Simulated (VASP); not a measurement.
# K2TaNbO6 (P4/mmm) in VASP: single point with LDA

Aim: the single point of K2TaNbO6 with LDA.

Program: VASP 6.6.1. These are calculated values, not measurements. Logs are shortened: lines on timing, memory, paths and dates and some standing lists are left out, and cuts for length are marked.

## 1. The structure

The structure is tetragonal, space group P4/mmm (No. 123). Conventional cell: a = 4.052 Å, b = 4.052 Å, c = 8.100 Å, α = 90.00°, β = 90.00°, γ = 90.00°. K (site symmetry 4mm) has 12 O at 2.86 to 2.87 Å as nearest neighbours. Ta (site symmetry 4/mmm) has 6 O at 2.01 to 2.03 Å as nearest neighbours. Around Nb (site symmetry 4/mmm) lie 6 O at 2.03 to 2.04 Å. O (site symmetry 4mm) has 1 Ta at 2.01 Å and 1 Nb at 2.04 Å as nearest neighbours. O (site symmetry mmm) has 2 Ta at 2.03 Å as nearest neighbours. O (site symmetry mmm) has 2 Nb at 2.03 Å as nearest neighbours.

The cell comes from a database or a generator and needn't be the stable form of this composition.

## 2. Single point, LDA

The input, INCAR:

```
PREC = Accurate ; ENCUT = 520
EDIFF = 1E-7 ; ISMEAR = 0
SIGMA = 0.01 ; LREAL = False
LASPH = True ; NELM = 100
ALGO = Normal ; ISIF = 2
LWAVE = False ; LCHARG = False
GGA = CA ; NBANDS = 50
LUSENCCL = False
```

The input, KPOINTS:

```
regular mesh
0
Gamma
  2 2 1
```

The input, POSCAR:

```
K2TaNbO6
1.0
    4.0515010000      0.0000000000      0.0000000000
    0.0000000000      4.0515010000      0.0000000000
    0.0000000000      0.0000000000      8.0998910000
K Ta Nb O
2 1 1 6
Direct
    0.5000000000      0.5000000000      0.2511880000
    0.5000000000      0.5000000000      0.7488120000
    0.0000000000      0.0000000000      0.0000000000
    0.0000000000      0.0000000000      0.5000000000
    0.0000000000      0.0000000000      0.2479780000
    0.0000000000      0.0000000000      0.7520220000
    0.0000000000      0.5000000000      0.0000000000
    0.5000000000      0.0000000000      0.0000000000
    0.0000000000      0.5000000000      0.5000000000
    0.5000000000      0.0000000000      0.5000000000
```

Potentials or basis: VASP PAW LDA potentials, release 64 (K_sv, Ta_pv, Nb_sv, O).

The run is started by

```
> cat potpaw_LDA.64/K_sv/POTCAR potpaw_LDA.64/Ta_pv/POTCAR potpaw_LDA.64/Nb_sv/POTCAR potpaw_LDA.64/O/POTCAR > POTCAR
> mpirun -np 1 vasp_std > vasp.out
```

OUTCAR:

```text
PREC = Accurate
   ENCUT = 520
   EDIFF = 1E-7
   ISMEAR = 0
   LREAL = False
   LASPH = True
   NELM = 100
   ISIF = 2
   GGA = CA

 ion  position               nearest neighbor table
   1  0.500  0.500  0.251-   9 2.86  10 2.86  10 2.86   9 2.86   5 2.86   5 2.86   5 2.86   5 2.86
                             7 2.87   7 2.87   8 2.87   8 2.87   3 3.51   3 3.51   3 3.51   3 3.51
   2  0.500  0.500  0.749-   9 2.86  10 2.86  10 2.86   9 2.86   6 2.86   6 2.86   6 2.86   6 2.86
                             7 2.87   7 2.87   8 2.87   8 2.87   3 3.51   3 3.51   3 3.51   3 3.51
   3  0.000  0.000  0.000-   5 2.01   6 2.01   7 2.03   8 2.03   7 2.03   8 2.03   1 3.51   2 3.51
                             1 3.51   1 3.51   2 3.51   2 3.51   1 3.51   2 3.51
   4  0.000  0.000  0.500-   9 2.03  10 2.03   9 2.03  10 2.03   5 2.04   6 2.04
   5  0.000  0.000  0.248-   3 2.01   4 2.04   1 2.86   1 2.86   1 2.86   1 2.86
   6  0.000  0.000  0.752-   3 2.01   4 2.04   2 2.86   2 2.86   2 2.86   2 2.86
   7  0.000  0.500  0.000-   3 2.03   3 2.03   1 2.87   2 2.87   1 2.87   2 2.87
   8  0.500  0.000  0.000-   3 2.03   3 2.03   1 2.87   1 2.87   2 2.87   2 2.87
   9  0.000  0.500  0.500-   4 2.03   4 2.03   1 2.86   2 2.86   1 2.86   2 2.86
  10  0.500  0.000  0.500-   4 2.03   4 2.03   1 2.86   1 2.86   2 2.86   2 2.86

  LATTYP: Found a simple tetragonal cell.
 ALAT       =     4.0515010000
 C/A-ratio  =     1.9992321364

  Lattice vectors:

 A1 = (   4.0515010000,   0.0000000000,   0.0000000000)
 A2 = (   0.0000000000,   4.0515010000,   0.0000000000)
 A3 = (   0.0000000000,   0.0000000000,   8.0998910000)

Analysis of symmetry for initial positions (statically):
=====================================================================
 Subroutine PRICEL returns:
 Original cell was already a primitive cell.

 Routine SETGRP: Setting up the symmetry group for a
 simple tetragonal supercell.

 Subroutine GETGRP returns: Found 16 space group operations
 (whereof 16 operations were pure point group operations)
 out of a pool of 16 trial point group operations.

The static configuration has the point symmetry D_4h.

Analysis of symmetry for dynamics (positions and initial velocities):
=====================================================================
 Subroutine PRICEL returns:
 Original cell was already a primitive cell.

 Routine SETGRP: Setting up the symmetry group for a
 simple tetragonal supercell.

 Subroutine GETGRP returns: Found 16 space group operations
 (whereof 16 operations were pure point group operations)
 out of a pool of 16 trial point group operations.

The dynamic configuration has the point symmetry D_4h.

 Subroutine INISYM returns: Found 16 space group operations
 (whereof 16 operations are pure point group operations),
 and found     1 'primitive' translations

----------------------------------------------------------------------------------------

                                     Primitive cell

  volume of cell :     132.9570

  direct lattice vectors                    reciprocal lattice vectors
     4.051501000  0.000000000  0.000000000     0.246822104  0.000000000  0.000000000
     0.000000000  4.051501000  0.000000000     0.000000000  0.246822104  0.000000000
     0.000000000  0.000000000  8.099891000     0.000000000  0.000000000  0.123458451

  length of vectors
     4.051501000  4.051501000  8.099891000     0.246822104  0.246822104  0.123458451

  position of ions in fractional coordinates (direct lattice)
     0.500000000  0.500000000  0.251188000
     0.500000000  0.500000000  0.748812000
     0.000000000  0.000000000  0.000000000
     0.000000000  0.000000000  0.500000000
     0.000000000  0.000000000  0.247978000
     0.000000000  0.000000000  0.752022000
     0.000000000  0.500000000  0.000000000
     0.500000000  0.000000000  0.000000000
     0.000000000  0.500000000  0.500000000
     0.500000000  0.000000000  0.500000000

  ion indices of the primitive-cell ions
   primitive index   ion index
                 1           1
                 2           2
                 3           3
                 4           4
                 5           5
                 6           6
                 7           7
                 8           8
                 9           9
                10          10

----------------------------------------------------------------------------------------

 KPOINTS: regular mesh

Automatic generation of k-mesh.
 Grid dimensions read from file:
 generate k-points for:    2    2    1

 Generating k-lattice:

  Cartesian coordinates                     Fractional coordinates (reciprocal lattice)
     0.123411052  0.000000000  0.000000000     0.500000000  0.000000000  0.000000000
     0.000000000  0.123411052  0.000000000     0.000000000  0.500000000  0.000000000
     0.000000000  0.000000000  0.123458451     0.000000000  0.000000000  1.000000000

  Length of vectors
     0.123411052  0.123411052  0.123458451

  Shift w.r.t. Gamma in fractional coordinates (k-lattice)
     0.000000000  0.000000000  0.000000000

 Subroutine IBZKPT returns following result:
 ===========================================

 Found      3 irreducible k-points:

 Following reciprocal coordinates:
            Coordinates               Weight
  0.000000  0.000000  0.000000      1.000000
  0.500000  0.000000  0.000000      2.000000
  0.500000  0.500000  0.000000      1.000000
   k-points           NKPTS =      3   k-points in BZ     NKDIM =      3   number of bands    NBANDS=     50
   number of dos      NEDOS =    301   number of ions     NIONS =     10
   total plane-waves  NPLWV =  54000
   dimension x,y,z NGX =    30 NGY =   30 NGZ =   60
   dimension x,y,z NGXF=    60 NGYF=   60 NGZF=  120
   ions per type =               2   1   1   6
   NGX,Y,Z   is equivalent  to a cutoff of  12.31, 12.31, 12.31 a.u.
   NGXF,Y,Z  is equivalent  to a cutoff of  24.62, 24.62, 24.63 a.u.
 SYSTEM =  unknown system
   PREC   = accura    normal or accurate (medium, high low for compatibility)
   ISTART =      0    job   : 0-new  1-cont  2-samecut
   ICHARG =      2    charge: 1-file 2-atom 10-const
   ISPIN  =      1    spin polarized calculation?
   LNONCOLLINEAR =      F non collinear calculations
   LSORBIT =      F    spin-orbit coupling
   LASPH  =      T    aspherical Exc in radial PAW
   ENCUT  =  520.0 eV  38.22 Ry    6.18 a.u.   7.53  7.53 15.06*2*pi/ulx,y,z
   NELM   =    100;   NELMIN=  2; NELMDL= -5     # of ELM steps
   EDIFF  = 0.1E-06   stopping-criterion for ELM
   LREAL  =      F    real-space projection
   EDIFFG = 0.1E-05   stopping-criterion for IOM
   NSW    =      0    number of steps for IOM
   IBRION =     -1    ionic relax: 0-MD 1-quasi-New 2-CG
   NFREE  =      0    steps in history (QN), initial steepest desc. (CG)
   ISIF   =      2    stress and relaxation
   ISYM   =      2    0-nonsym 1-usesym 2-fastsym
   POTIM  = 0.5000    time-step for ionic-motion
   TEBEG  =    0.0;   TEEND  =   0.0 temperature during run
   PSTRESS=    0.0 pullay stress
   NELECT =      78.0000    total number of electrons
   NUPDOWN=      -1.0000    fix difference up-down
   EMIN   =  10.00;   EMAX   =-10.00  energy-range for DOS
   EFERMI =   0.00;   METHOD = LEGACY
   ISMEAR =     0;   SIGMA  =   0.01  broadening in eV -4-tet -1-fermi 0-gaus
   EFERMI_NEDOS =   21; number of points for ismear=-14 and -15
   IALGO  =     38    algorithm
   IMIX   =      4    mixing-type and parameters
     AMIX     =   0.40;   BMIX     =  1.00
     AMIX_MAG =   1.60;   BMIX_MAG =  1.00
  volume/ion in A,a.u.               =      13.30        89.72
  Fermi-wavevector in a.u.,A,eV,Ry     =   1.370469  2.589812 25.554277  1.878186
  Thomas-Fermi vector in A             =   2.496253
   LORBIT       =      0    0 simple, 1 ext, 2 COOP (PROOUT), +10 PAW based schemes
   GGA     = CA    functional components
   LHFCALC =     F    Hartree Fock is set to
   AEXX    =    0.0000 exact exchange contribution
   IVDW    =     0    specifies the selected vdW correction
   LEPSILON=     F    determine dielectric tensor
   LRPA    =     F    only Hartree local field effects (RPA)
 non-spin polarized calculation
 Gauss-broadening in eV      SIGMA  =   0.01
  energy-cutoff  :      520.00
  volume of cell :      132.96
 maximum number of plane-waves:      3591
   NGX = 15   NGY = 15   NGZ = 31

 number of electron      77.9999962 magnetization

 Free energy of the ion-electron system (eV)
  ---------------------------------------------------
  ext. energy  EPLUGINS =         0.00000000
  ---------------------------------------------------
  free energy    TOTEN  =       -85.49895629 eV

  energy without entropy =      -85.49895629  energy(sigma->0) =      -85.49895629

 E-fermi :   2.1816     XC(G=0): -11.1866

 val. band max:        2.1368419933   @ k =   0.5000   0.5000   0.0000
 cond. band min:       3.0208853892   @ k =   0.0000   0.0000   0.0000
 fundamental gap:      0.8840433959
 Fermi energy:         2.1816390681

 k-point     1 :       0.0000    0.0000    0.0000
  band No.  band energies     occupation
      1     -53.3172      2.00000
      2     -32.5182      2.00000
      3     -32.4614      2.00000
      4     -32.4614      2.00000
      5     -29.5164      2.00000
      6     -29.4877      2.00000
[... 42 lines left out ...]
     49       8.1115      0.00000
     50       9.7371      0.00000

 k-point     2 :       0.5000    0.0000    0.0000
  band No.  band energies     occupation
      1     -53.3154      2.00000
      2     -32.5281      2.00000
      3     -32.5152      2.00000
      4     -32.4587      2.00000
      5     -29.5923      2.00000
      6     -29.5116      2.00000
[... 42 lines left out ...]
     49      10.6210      0.00000
     50      11.1911      0.00000

 k-point     3 :       0.5000    0.5000    0.0000
  band No.  band energies     occupation
      1     -53.3136      2.00000
      2     -32.5249      2.00000
      3     -32.5249      2.00000
      4     -32.5124      2.00000
      5     -29.5872      2.00000
      6     -29.5872      2.00000
[... 42 lines left out ...]
     49      10.5860      0.00000
     50      11.6824      0.00000

------------------------ aborting loop because EDIFF is reached ----------------------------------------

  FORCE on cell =-STRESS in cart. coord.  units (eV):
  Direction    XX          YY          ZZ          XY          YZ          ZX
  --------------------------------------------------------------------------------------
  -------------------------------------------------------------------------------------
  Total       -9.0818932     -9.0818932     -8.7825346      0.0000000      0.0000000      0.0000000
  in kB     -109.4399530   -109.4399530   -105.8325783      0.0000000      0.0000000      0.0000000
  external PRESSURE =    -108.2374947 kB  Pullay stress =       0.0000000 kB

 VOLUME and BASIS-vectors are now :
 -----------------------------------------------------------------------------
  energy-cutoff  :      520.00
  volume of cell :      132.96
      direct lattice vectors                 reciprocal lattice vectors
     4.051501000  0.000000000  0.000000000     0.246822104  0.000000000  0.000000000
     0.000000000  4.051501000  0.000000000     0.000000000  0.246822104  0.000000000
     0.000000000  0.000000000  8.099891000     0.000000000  0.000000000  0.123458451

 POSITION                                       TOTAL-FORCE (eV/Angst)
 -----------------------------------------------------------------------------------
      2.02575      2.02575      2.03460        -0.000000     -0.000000     -0.057602
      2.02575      2.02575      6.06530         0.000000     -0.000000      0.057602
      0.00000      0.00000      0.00000         0.000000      0.000000      0.000000
      0.00000      0.00000      4.04995         0.000000      0.000000      0.000000
      0.00000      0.00000      2.00859         0.000000      0.000000      0.674387
      0.00000      0.00000      6.09130         0.000000      0.000000     -0.674387
      0.00000      2.02575      0.00000         0.000000      0.000000      0.000000
      2.02575      0.00000      0.00000         0.000000      0.000000      0.000000
      0.00000      2.02575      4.04995         0.000000      0.000000      0.000000
      2.02575      0.00000      4.04995         0.000000      0.000000      0.000000
 -----------------------------------------------------------------------------------
    total drift:                                0.000000     -0.000000      0.000000

  FREE ENERGIE OF THE ION-ELECTRON SYSTEM (eV)
  ---------------------------------------------------
  free  energy   TOTEN  =       -85.4989562938 eV

  energy  without entropy=      -85.4989562938  energy(sigma->0) =      -85.49895629
```

Wall time 13 s (1 × NVIDIA H100 80GB with 1 thread of Intel Xeon Platinum 8481C at 2.70GHz (Sapphire Rapids), shared host); peak memory 1.2 GiB.

Results:

* Free energy: -85.4990 eV
* Pressure: -10.8 GPa
* Largest force: 0.674 eV/Å
* Band gap on the k mesh: 0.88 eV, indirect (least direct gap 1.35 eV)

Forces on the atoms (eV/Å):
```
K    0.000  0.000 -0.058
K    0.000  0.000  0.058
Ta   0.000  0.000  0.000
Nb   0.000  0.000  0.000
O    0.000  0.000  0.674
O    0.000  0.000 -0.674
O    0.000  0.000  0.000
O    0.000  0.000  0.000
O    0.000  0.000  0.000
O    0.000  0.000  0.000
```

Stress tensor (GPa, compression positive):
```
-10.94   0.00   0.00
  0.00 -10.94   0.00
  0.00   0.00 -10.58
```

Levels at points of the mesh, in eV from the valence-band top:
```
           k point  band 37  band 38  band 39  band 40  band 41  band 42
(0.00, 0.00, 0.00)    -0.72    -0.70    -0.70     0.88     1.14     1.14
(0.50, 0.00, 0.00)    -0.93    -0.93    -0.10     1.25     3.48     3.72
(0.50, 0.50, 0.00)    -0.06    -0.06     0.00     3.75     3.75     4.50
```

Caveat: the k mesh is coarse (spacing up to 0.78 Å⁻¹), so the values aren't converged; spin-orbit coupling is left out, which moves the levels of the heavy elements; an odd mesh through Γ misses points on the zone boundary, where band edges often lie.
